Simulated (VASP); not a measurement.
# Zr3Cd (P1) in VASP: notebook, part 2 of 2

VASP 6.6.1. The steps go on from the part before.

## (3) Single point, PBEsol

The input, INCAR:

```
SYSTEM = Zr3Cd
ALGO = Normal
EDIFF = 1E-7
ENCUT = 520
GGA = PS
ISIF = 2
ISMEAR = 1
LASPH = .TRUE.
LCHARG = .FALSE.
LREAL = .FALSE.
LWAVE = .FALSE.
NBANDS = 32
NELM = 60
PREC = Accurate
SIGMA = 0.1
```

The input, KPOINTS:

```
k-points
0
G
  4 4 4
  0 0 0
```

The input, POSCAR:

```
Zr3Cd
1.0
    4.5021400000     -0.0027900000      0.0120500000
   -0.0027900000      4.4380200000     -0.0518300000
    0.0120500000     -0.0518300000      4.4870500000
Zr Cd
3 1
Direct
    0.9765373462      0.4879228762      0.4869479453
    0.4833000000      0.0289400000      0.5079300000
    0.5107000000      0.5003400000      0.9726200000
    0.0152100000      0.9907500000      0.9792000000
```

Potentials or basis: VASP PAW PBE potentials, release 64 (Zr_sv, Cd).

Run with:

```console
cat potpaw_PBE.64/Zr_sv/POTCAR potpaw_PBE.64/Cd/POTCAR > POTCAR
mpirun -np 1 vasp_std > vasp.out
```

OUTCAR:

```text
SYSTEM = Zr3Cd
   EDIFF = 1E-7
   ENCUT = 520
   GGA = PS
   ISIF = 2
   ISMEAR = 1
   LASPH = .TRUE.
   LREAL = .FALSE.
   NELM = 60
   PREC = Accurate

 ion  position               nearest neighbor table
   1  0.977  0.488  0.487-   2 3.01   3 3.02   2 3.06   4 3.11   3 3.13   4 3.14   4 3.16   4 3.23
                             3 3.25   2 3.27   2 3.31   3 3.33
   2  0.483  0.029  0.508-   3 2.92   4 2.98   1 3.01   1 3.06   3 3.18   4 3.18   4 3.21   3 3.22
                             1 3.27   1 3.31   3 3.32   4 3.36
   3  0.511  0.500  0.973-   2 2.92   1 3.02   4 3.12   1 3.13   4 3.14   4 3.18   2 3.18   4 3.21
                             2 3.22   1 3.25   2 3.32   1 3.33
   4  0.015  0.991  0.979-   2 2.98   1 3.11   3 3.12   1 3.14   3 3.14   1 3.16   3 3.18   2 3.18
                             3 3.21   2 3.21   1 3.23   2 3.36

  LATTYP: Found a triclinic cell.
 ALAT       =     4.4873655137
 B/A-ratio  =     0.9890710941
 C/A-ratio  =     1.0032962496
 COS(alpha) =     0.0012795296
 COS(beta)  =     0.0053687715
 COS(gamma) =     0.0232281168

  Lattice vectors:

 A1 = (   0.0120500000,  -0.0518300000,   4.4870500000)
 A2 = (   0.0027900000,  -4.4380200000,   0.0518300000)
 A3 = (   4.5021400000,  -0.0027900000,   0.0120500000)

Analysis of symmetry for initial positions (statically):
=====================================================================
 Subroutine PRICEL returns:
 Original cell was already a primitive cell.

 Routine SETGRP: Setting up the symmetry group for a
 triclinic supercell.

 Subroutine GETGRP returns: Found  1 space group operations
 (whereof  1 operations were pure point group operations)
 out of a pool of  2 trial point group operations.

The static configuration has the point symmetry C_1 .

Analysis of symmetry for dynamics (positions and initial velocities):
=====================================================================
 Subroutine PRICEL returns:
 Original cell was already a primitive cell.

 Routine SETGRP: Setting up the symmetry group for a
 triclinic supercell.

 Subroutine GETGRP returns: Found  1 space group operations
 (whereof  1 operations were pure point group operations)
 out of a pool of  2 trial point group operations.

The dynamic configuration has the point symmetry C_1 .

 Subroutine INISYM returns: Found  1 space group operations
 (whereof  1 operations are pure point group operations),
 and found     1 'primitive' translations

----------------------------------------------------------------------------------------

                                     Primitive cell

  volume of cell :      89.6411

  direct lattice vectors                    reciprocal lattice vectors
     4.502140000 -0.002790000  0.012050000     0.222118268  0.000132688 -0.000594967
    -0.002790000  4.438020000 -0.051830000     0.000132688  0.225356188  0.002602737
     0.012050000 -0.051830000  4.487050000    -0.000594967  0.002602737  0.222895236

  length of vectors
     4.502156990  4.438323518  4.487365514     0.222119105  0.225371257  0.222911226

  position of ions in fractional coordinates (direct lattice)
     0.976537346  0.487922876  0.486947945
     0.483300000  0.028940000  0.507930000
     0.510700000  0.500340000  0.972620000
     0.015210000  0.990750000  0.979200000

  ion indices of the primitive-cell ions
   primitive index   ion index
                 1           1
[... 34 lines left out ...]
  0.500000 -0.000000  0.000000      1.000000
 -0.000000  0.250000  0.000000      2.000000
  0.250000  0.250000  0.000000      2.000000
  0.500000  0.250000  0.000000      2.000000
[... 16 lines left out ...]
  0.000000 -0.250000  0.250000      2.000000
  0.250000 -0.250000  0.250000      2.000000
 [... further k-points ...]
   k-points           NKPTS =     36   k-points in BZ     NKDIM =     36   number of bands    NBANDS=     32
   number of dos      NEDOS =    301   number of ions     NIONS =      4
   total plane-waves  NPLWV =  46656
   dimension x,y,z NGX =    36 NGY =   36 NGZ =   36
   dimension x,y,z NGXF=    72 NGYF=   72 NGZF=   72
   ions per type =               3   1
   NGX,Y,Z   is equivalent  to a cutoff of  13.29, 13.48, 13.34 a.u.
   NGXF,Y,Z  is equivalent  to a cutoff of  26.59, 26.97, 26.67 a.u.
 SYSTEM =  Zr3Cd
   PREC   = accura    normal or accurate (medium, high low for compatibility)
   ISTART =      0    job   : 0-new  1-cont  2-samecut
   ICHARG =      2    charge: 1-file 2-atom 10-const
   ISPIN  =      1    spin polarized calculation?
   LNONCOLLINEAR =      F non collinear calculations
   LSORBIT =      F    spin-orbit coupling
   LASPH  =      T    aspherical Exc in radial PAW
   ENCUT  =  520.0 eV  38.22 Ry    6.18 a.u.   8.37  8.25  8.34*2*pi/ulx,y,z
   NELM   =     60;   NELMIN=  2; NELMDL= -5     # of ELM steps
   EDIFF  = 0.1E-06   stopping-criterion for ELM
   LREAL  =      F    real-space projection
   EDIFFG = 0.1E-05   stopping-criterion for IOM
   NSW    =      0    number of steps for IOM
   IBRION =     -1    ionic relax: 0-MD 1-quasi-New 2-CG
   NFREE  =      0    steps in history (QN), initial steepest desc. (CG)
   ISIF   =      2    stress and relaxation
   ISYM   =      2    0-nonsym 1-usesym 2-fastsym
   POTIM  = 0.5000    time-step for ionic-motion
   TEBEG  =    0.0;   TEEND  =   0.0 temperature during run
   PSTRESS=    0.0 pullay stress
   NELECT =      48.0000    total number of electrons
   NUPDOWN=      -1.0000    fix difference up-down
   EMIN   =  10.00;   EMAX   =-10.00  energy-range for DOS
   EFERMI =   0.00;   METHOD = LEGACY
   ISMEAR =     1;   SIGMA  =   0.10  broadening in eV -4-tet -1-fermi 0-gaus
   EFERMI_NEDOS =   21; number of points for ismear=-14 and -15
   IALGO  =     38    algorithm
   IMIX   =      4    mixing-type and parameters
     AMIX     =   0.40;   BMIX     =  1.00
     AMIX_MAG =   1.60;   BMIX_MAG =  1.00
  volume/ion in A,a.u.               =      22.41       151.23
  Fermi-wavevector in a.u.,A,eV,Ry     =   1.329391  2.512185 24.045319  1.767281
  Thomas-Fermi vector in A             =   2.458557
   LORBIT       =      0    0 simple, 1 ext, 2 COOP (PROOUT), +10 PAW based schemes
   GGA     = PS    functional components
   LHFCALC =     F    Hartree Fock is set to
   AEXX    =    0.0000 exact exchange contribution
   IVDW    =     0    specifies the selected vdW correction
   LEPSILON=     F    determine dielectric tensor
   LRPA    =     F    only Hartree local field effects (RPA)
 non-spin polarized calculation
 Methfessel and Paxton  Order N= 1 SIGMA  =   0.10
  energy-cutoff  :      520.00
  volume of cell :       89.64
 maximum number of plane-waves:      2445
 NGX is ok and might be reduce to    36
   NGX = 17   NGY = 17   NGZ = 17

 number of electron      47.9999997 magnetization

 Free energy of the ion-electron system (eV)
  ---------------------------------------------------
  ext. energy  EPLUGINS =         0.00000000
  ---------------------------------------------------
  free energy    TOTEN  =       -28.52331708 eV

  energy without entropy =      -28.52054397  energy(sigma->0) =      -28.52239271

 E-fermi :   7.3209     XC(G=0): -11.2976

 val. band max:        7.3195334046   @ k =   0.5000   0.0000   0.2500
 cond. band min:       7.3251430166   @ k =  -0.2500  -0.2500   0.2500
 fundamental gap:      0.0056096120
 Fermi energy:         7.3209385772

 k-point     1 :       0.0000    0.0000    0.0000
  band No.  band energies     occupation
      1     -41.2489      2.00000
      2     -41.0760      2.00000
      3     -41.0574      2.00000
      4     -19.6655      2.00000
      5     -19.6076      2.00000
      6     -19.5603      2.00000
[... 829 lines left out ...]
     31      10.5938      0.00000
     32      10.8341      0.00000

 [... further k-points ...]

------------------------ aborting loop because EDIFF is reached ----------------------------------------

  FORCE on cell =-STRESS in cart. coord.  units (eV):
  Direction    XX          YY          ZZ          XY          YZ          ZX
  --------------------------------------------------------------------------------------
  -------------------------------------------------------------------------------------
  Total       -2.0789607     -1.9188665     -1.8816590      0.1901266      0.8001586     -0.5621275
  in kB      -37.1577638    -34.2963609    -33.6313437      3.3981783     14.3014275    -10.0470390
  external PRESSURE =     -35.0284894 kB  Pullay stress =       0.0000000 kB

 VOLUME and BASIS-vectors are now :
 -----------------------------------------------------------------------------
  energy-cutoff  :      520.00
  volume of cell :       89.64
      direct lattice vectors                 reciprocal lattice vectors
     4.502140000 -0.002790000  0.012050000     0.222118268  0.000132688 -0.000594967
    -0.002790000  4.438020000 -0.051830000     0.000132688  0.225356188  0.002602737
     0.012050000 -0.051830000  4.487050000    -0.000594967  0.002602737  0.222895236

 POSITION                                       TOTAL-FORCE (eV/Angst)
 -----------------------------------------------------------------------------------
      4.40101      2.13745      2.17144         0.560531      0.552972     -0.107846
      2.18192      0.10076      2.28343         0.394576     -0.947083     -0.861766
      2.30957      2.16868      4.34442        -0.475233      0.216513      0.651677
      0.07751      4.34617      4.34255        -0.479874      0.177599      0.317935
 -----------------------------------------------------------------------------------
    total drift:                               -0.000078     -0.000348     -0.000010

  FREE ENERGIE OF THE ION-ELECTRON SYSTEM (eV)
  ---------------------------------------------------
  free  energy   TOTEN  =       -28.5233170824 eV

  energy  without entropy=      -28.5205439701  energy(sigma->0) =      -28.52239271
```

OSZICAR:

```text
N       E                     dE             d eps       ncg     rms          rms(c)
DAV:   1     0.486663811525E+03    0.48666E+03   -0.25437E+04  2304   0.150E+03
DAV:   2     0.539351022722E+01   -0.48127E+03   -0.46637E+03  2624   0.446E+02
DAV:   3    -0.286298531692E+02   -0.34023E+02   -0.32948E+02  4000   0.943E+01
DAV:   4    -0.299412589539E+02   -0.13114E+01   -0.13077E+01  3056   0.175E+01
DAV:   5    -0.299946755068E+02   -0.53417E-01   -0.53395E-01  3392   0.286E+00    0.183E+01
DAV:   6    -0.287301079193E+02    0.12646E+01   -0.23693E+00  2528   0.108E+01    0.780E+00
DAV:   7    -0.285233829444E+02    0.20672E+00   -0.99315E-01  3320   0.520E+00    0.174E+00
DAV:   8    -0.285240806917E+02   -0.69775E-03   -0.65639E-02  3200   0.147E+00    0.107E+00
DAV:   9    -0.285246830263E+02   -0.60233E-03   -0.23725E-02  2976   0.128E+00    0.415E-01
DAV:  10    -0.285233094569E+02    0.13736E-02   -0.82440E-03  3160   0.774E-01    0.928E-02
DAV:  11    -0.285232925834E+02    0.16873E-04   -0.71710E-04  2944   0.163E-01    0.403E-02
DAV:  12    -0.285233124824E+02   -0.19899E-04   -0.42216E-05  3208   0.484E-02    0.212E-02
DAV:  13    -0.285233165046E+02   -0.40222E-05   -0.97745E-06  3168   0.251E-02    0.120E-02
DAV:  14    -0.285233173149E+02   -0.81031E-06   -0.21452E-06  3072   0.124E-02    0.298E-03
DAV:  15    -0.285233170276E+02    0.28732E-06   -0.29389E-07  2416   0.366E-03    0.735E-04
DAV:  16    -0.285233170824E+02   -0.54778E-07   -0.32972E-08  1720   0.129E-03
   1 F= -.28523317E+02 E0= -.28522393E+02  d E =-.277311E-02
```

stdout:

```text
POSCAR found type information on POSCAR ZrCd
 POSCAR found :  2 types and       4 ions
 scaLAPACK will be used
 -----------------------------------------------------------------------------
|                                                                             |
|                                                                             |
|     You enforced a specific xc type in the INCAR file but a different       |
|     I HOPE YOU KNOW WHAT YOU ARE DOING!                                     |
|                                                                             |
 -----------------------------------------------------------------------------

 LDA part: xc-table for (Slater+PW92), standard interpolation
 POSCAR, INCAR and KPOINTS ok, starting setup
 FFT: planning ... GRIDC
 FFT: planning ... GRID_SOFT
 FFT: planning ... GRID
 WAVECAR not read
 entering main loop
```

It took 2.1 min on 1 thread of Intel Xeon 6975P-C, shared host; peak memory 0.26 GiB.

What came out:

* Free energy: -28.5233 eV
* Pressure: -3.5 GPa
* Largest force: 1.340 eV/Å
* Band gap on the k mesh: none (metal or under the smearing width)

Forces on the atoms (eV/Å):
```
Zr   0.561  0.553 -0.108
Zr   0.395 -0.947 -0.862
Zr  -0.475  0.217  0.652
Cd  -0.480  0.178  0.318
```

Caveat: the PAW data sets were made with another functional, which shifts forces and pressure a little.

## (4) Single point, PBEsol

This run uses another cell than the first one, of 22.52 Å³/atom, 1.005 times its volume.

The input, INCAR:

```
  ALGO = Normal
  EDIFF = 1E-6
  ENCUT = 520
  GGA = PS
  ISIF = 2
  ISMEAR = 1
  LASPH = T
  LCHARG = F
  LREAL = F
  LWAVE = F
  NBANDS = 32
  NELM = 60
  PREC = Accurate
  SIGMA = 0.1
```

The input, KPOINTS:

```
k-points
0
Gamma
  4 4 4
```

The input, POSCAR:

```
Zr3Cd
1.0
    4.5096310953     -0.0027946423      0.0120700500
   -0.0027946423      4.4454044063     -0.0519162398
    0.0120700500     -0.0519162398      4.4945159871
Zr Cd
3 1
Direct
    0.9765400000      0.4924300000      0.4870000000
    0.4833000000      0.0289400000      0.5079300000
    0.5107000000      0.5003400000      0.9726200000
    0.0152100000      0.9907500000      0.9792000000
```

Potentials or basis: VASP PAW PBE potentials, release 64 (Zr_sv, Cd).

Run with:

```console
cat potpaw_PBE.64/Zr_sv/POTCAR potpaw_PBE.64/Cd/POTCAR > POTCAR
mpirun -np 1 vasp_std > vasp.out
```

OUTCAR:

```text
EDIFF = 1E-6
   ENCUT = 520
   GGA = PS
   ISIF = 2
   ISMEAR = 1
   LASPH = T
   LREAL = F
   NELM = 60
   PREC = Accurate

 ion  position               nearest neighbor table
   1  0.977  0.492  0.487-   3 3.02   2 3.03   2 3.08   4 3.10   3 3.13   4 3.16   4 3.18   4 3.22
                             3 3.26   2 3.26   2 3.30   3 3.33
   2  0.483  0.029  0.508-   3 2.93   4 2.99   1 3.03   1 3.08   3 3.18   4 3.19   4 3.22   3 3.23
                             1 3.26   1 3.30   3 3.33   4 3.37
[... 1046 lines left out ...]
 [... further k-points ...]
[... 5 lines left out ...]
  --------------------------------------------------------------------------------------
  -------------------------------------------------------------------------------------
  Total       -2.3727617     -2.1907766     -2.1207582      0.1836762      0.7929478     -0.5555466
  in kB      -42.1979501    -38.9614682    -37.7162392      3.2665566     14.1020362     -9.8800177
  external PRESSURE =     -39.6252192 kB  Pullay stress =       0.0000000 kB

 VOLUME and BASIS-vectors are now :
 -----------------------------------------------------------------------------
  energy-cutoff  :      520.00
  volume of cell :       90.09
      direct lattice vectors                 reciprocal lattice vectors
     4.509631095 -0.002794642  0.012070050     0.221749300  0.000132468 -0.000593979
    -0.002794642  4.445404406 -0.051916240     0.000132468  0.224981842  0.002598414
     0.012070050 -0.051916240  4.494515987    -0.000593979  0.002598414  0.222524978

 POSITION                                       TOTAL-FORCE (eV/Angst)
 -----------------------------------------------------------------------------------
      4.40834      2.16104      2.17505         0.550433      0.425207     -0.109502
      2.18555      0.10093      2.28723         0.393353     -0.883741     -0.843946
      2.31341      2.17229      4.35164        -0.470284      0.237129      0.637149
      0.07764      4.35341      4.34978        -0.473503      0.221406      0.316299
 -----------------------------------------------------------------------------------
    total drift:                                0.000192     -0.000396     -0.000064

  FREE ENERGIE OF THE ION-ELECTRON SYSTEM (eV)
  ---------------------------------------------------
  free  energy   TOTEN  =       -28.5228300506 eV

  energy  without entropy=      -28.5198981411  energy(sigma->0) =      -28.52185275
```

It took 1.8 min on 1 thread of Intel Xeon 6975P-C, shared host; peak memory 0.26 GiB.

What came out:

```
Free energy            : -28.5228 eV
Pressure               : -4.0 GPa
Largest force          : 1.284 eV/Å
Band gap on the k mesh : none (metal or under the smearing width)
```

Forces in eV/Å, atoms in the order of the input:
```
Zr   0.550  0.425 -0.110
Zr   0.393 -0.884 -0.844
Zr  -0.470  0.237  0.637
Cd  -0.474  0.221  0.316
```

Levels at points of the mesh, in eV from the Fermi level:
```
           k point  band 20  band 21  band 22  band 23  band 24  band 25  band 26  band 27  band 28  band 29
(0.00, 0.00, 0.00)    -1.20    -1.19    -1.11    -1.09    -1.02     1.77     1.86     1.98     2.51     2.72
(0.50, 0.00, 0.00)    -1.93    -1.00    -0.86    -0.80     0.30     0.72     0.84     1.18     1.76     1.90
(0.00, 0.50, 0.00)    -1.89    -1.03    -0.90    -0.88     0.35     0.74     0.87     1.13     1.69     2.08
(0.50, 0.50, 0.00)    -2.41    -1.25    -1.02    -0.34    -0.26    -0.18     1.01     1.10     1.92     2.05
(0.00, 0.00, 0.50)    -1.91    -0.97    -0.88    -0.83     0.32     0.78     0.85     1.20     1.72     1.97
(0.50, 0.00, 0.50)    -2.45    -1.24    -1.05    -0.37    -0.28    -0.17     1.06     1.19     1.87     1.98
(0.00, 0.50, 0.50)    -2.35    -1.29    -1.00    -0.35    -0.30    -0.15     1.03     1.08     1.77     2.07
(0.50, 0.50, 0.50)    -1.83    -1.74    -0.06    -0.02     0.04     0.69     0.91     0.99     1.56     2.21
```

Caveat: the PAW data sets were made with another functional, which shifts forces and pressure a little.
